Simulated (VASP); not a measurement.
Input of a VASP 6.6.1 run:

INCAR

```
PREC = Accurate
ENCUT = 520
EDIFF = 1E-7
ISMEAR = 0
SIGMA = 0.05
LREAL = False
LASPH = True
NELM = 150
ALGO = Normal
ISIF = 2
LWAVE = False
LCHARG = False
LMAXMIX = 4
LDAU = True
LDAUTYPE = 2
LDAUL = -1 2 -1
LDAUU = 0 3.32 0
LDAUJ = 0 0 0
LDAUPRINT = 1
GGA = PE
NBANDS = 27
```

The input KPOINTS:

```
regular mesh
0
Gamma
  8 8 8
```

POSCAR

```
YCoO3
1.0
    3.7276409705      0.0000000000      0.0000000000
    0.0000000000      3.7276409705      0.0000000000
    0.0000000000      0.0000000000      3.7276409705
Y Co O
1 1 3
Direct
   -0.0102113416     -0.0060071686      0.0006941309
    0.5010333348      0.5018946382      0.5021123690
    0.5072960359      0.5082376225     -0.0095845229
    0.5035855915     -0.0048204332      0.5030091062
   -0.0017036206      0.5006953412      0.5037689168
```

Potentials or basis: VASP PAW PBE potentials, release 64 (Y_sv, Co, O).

Launch:

```bash
$ cat potpaw_PBE.64/Y_sv/POTCAR potpaw_PBE.64/Co/POTCAR potpaw_PBE.64/O/POTCAR > POTCAR
$ mpirun -np 1 vasp_std > vasp.out
```

Problem. What does it give for the band gap on the k mesh?

Solution. 0.85 eV, indirect (least direct gap 0.89 eV).

Problem. What does it give for the pressure?

Solution. -0.8 GPa.

Problem. What does it give for the largest force?

Solution. 0.904 eV/Å.

Forces in eV/Å, atoms in the order of the input:
```
Y   -0.076 -0.058 -0.052
Co  -0.283 -0.420 -0.581
O    0.048 -0.011  0.903
O    0.033  0.537 -0.138
O    0.278 -0.048 -0.133
```

A k mesh can miss the band edges. Spin polarisation is off, so any magnetic state and its effect on volume and gap are missing.

Run time: the PBE+U single point behind this (5 atoms in its input) needed 2.6 min of wall time on one MPI rank of Intel Xeon 6975P-C (Granite Rapids). The host was shared with other jobs.
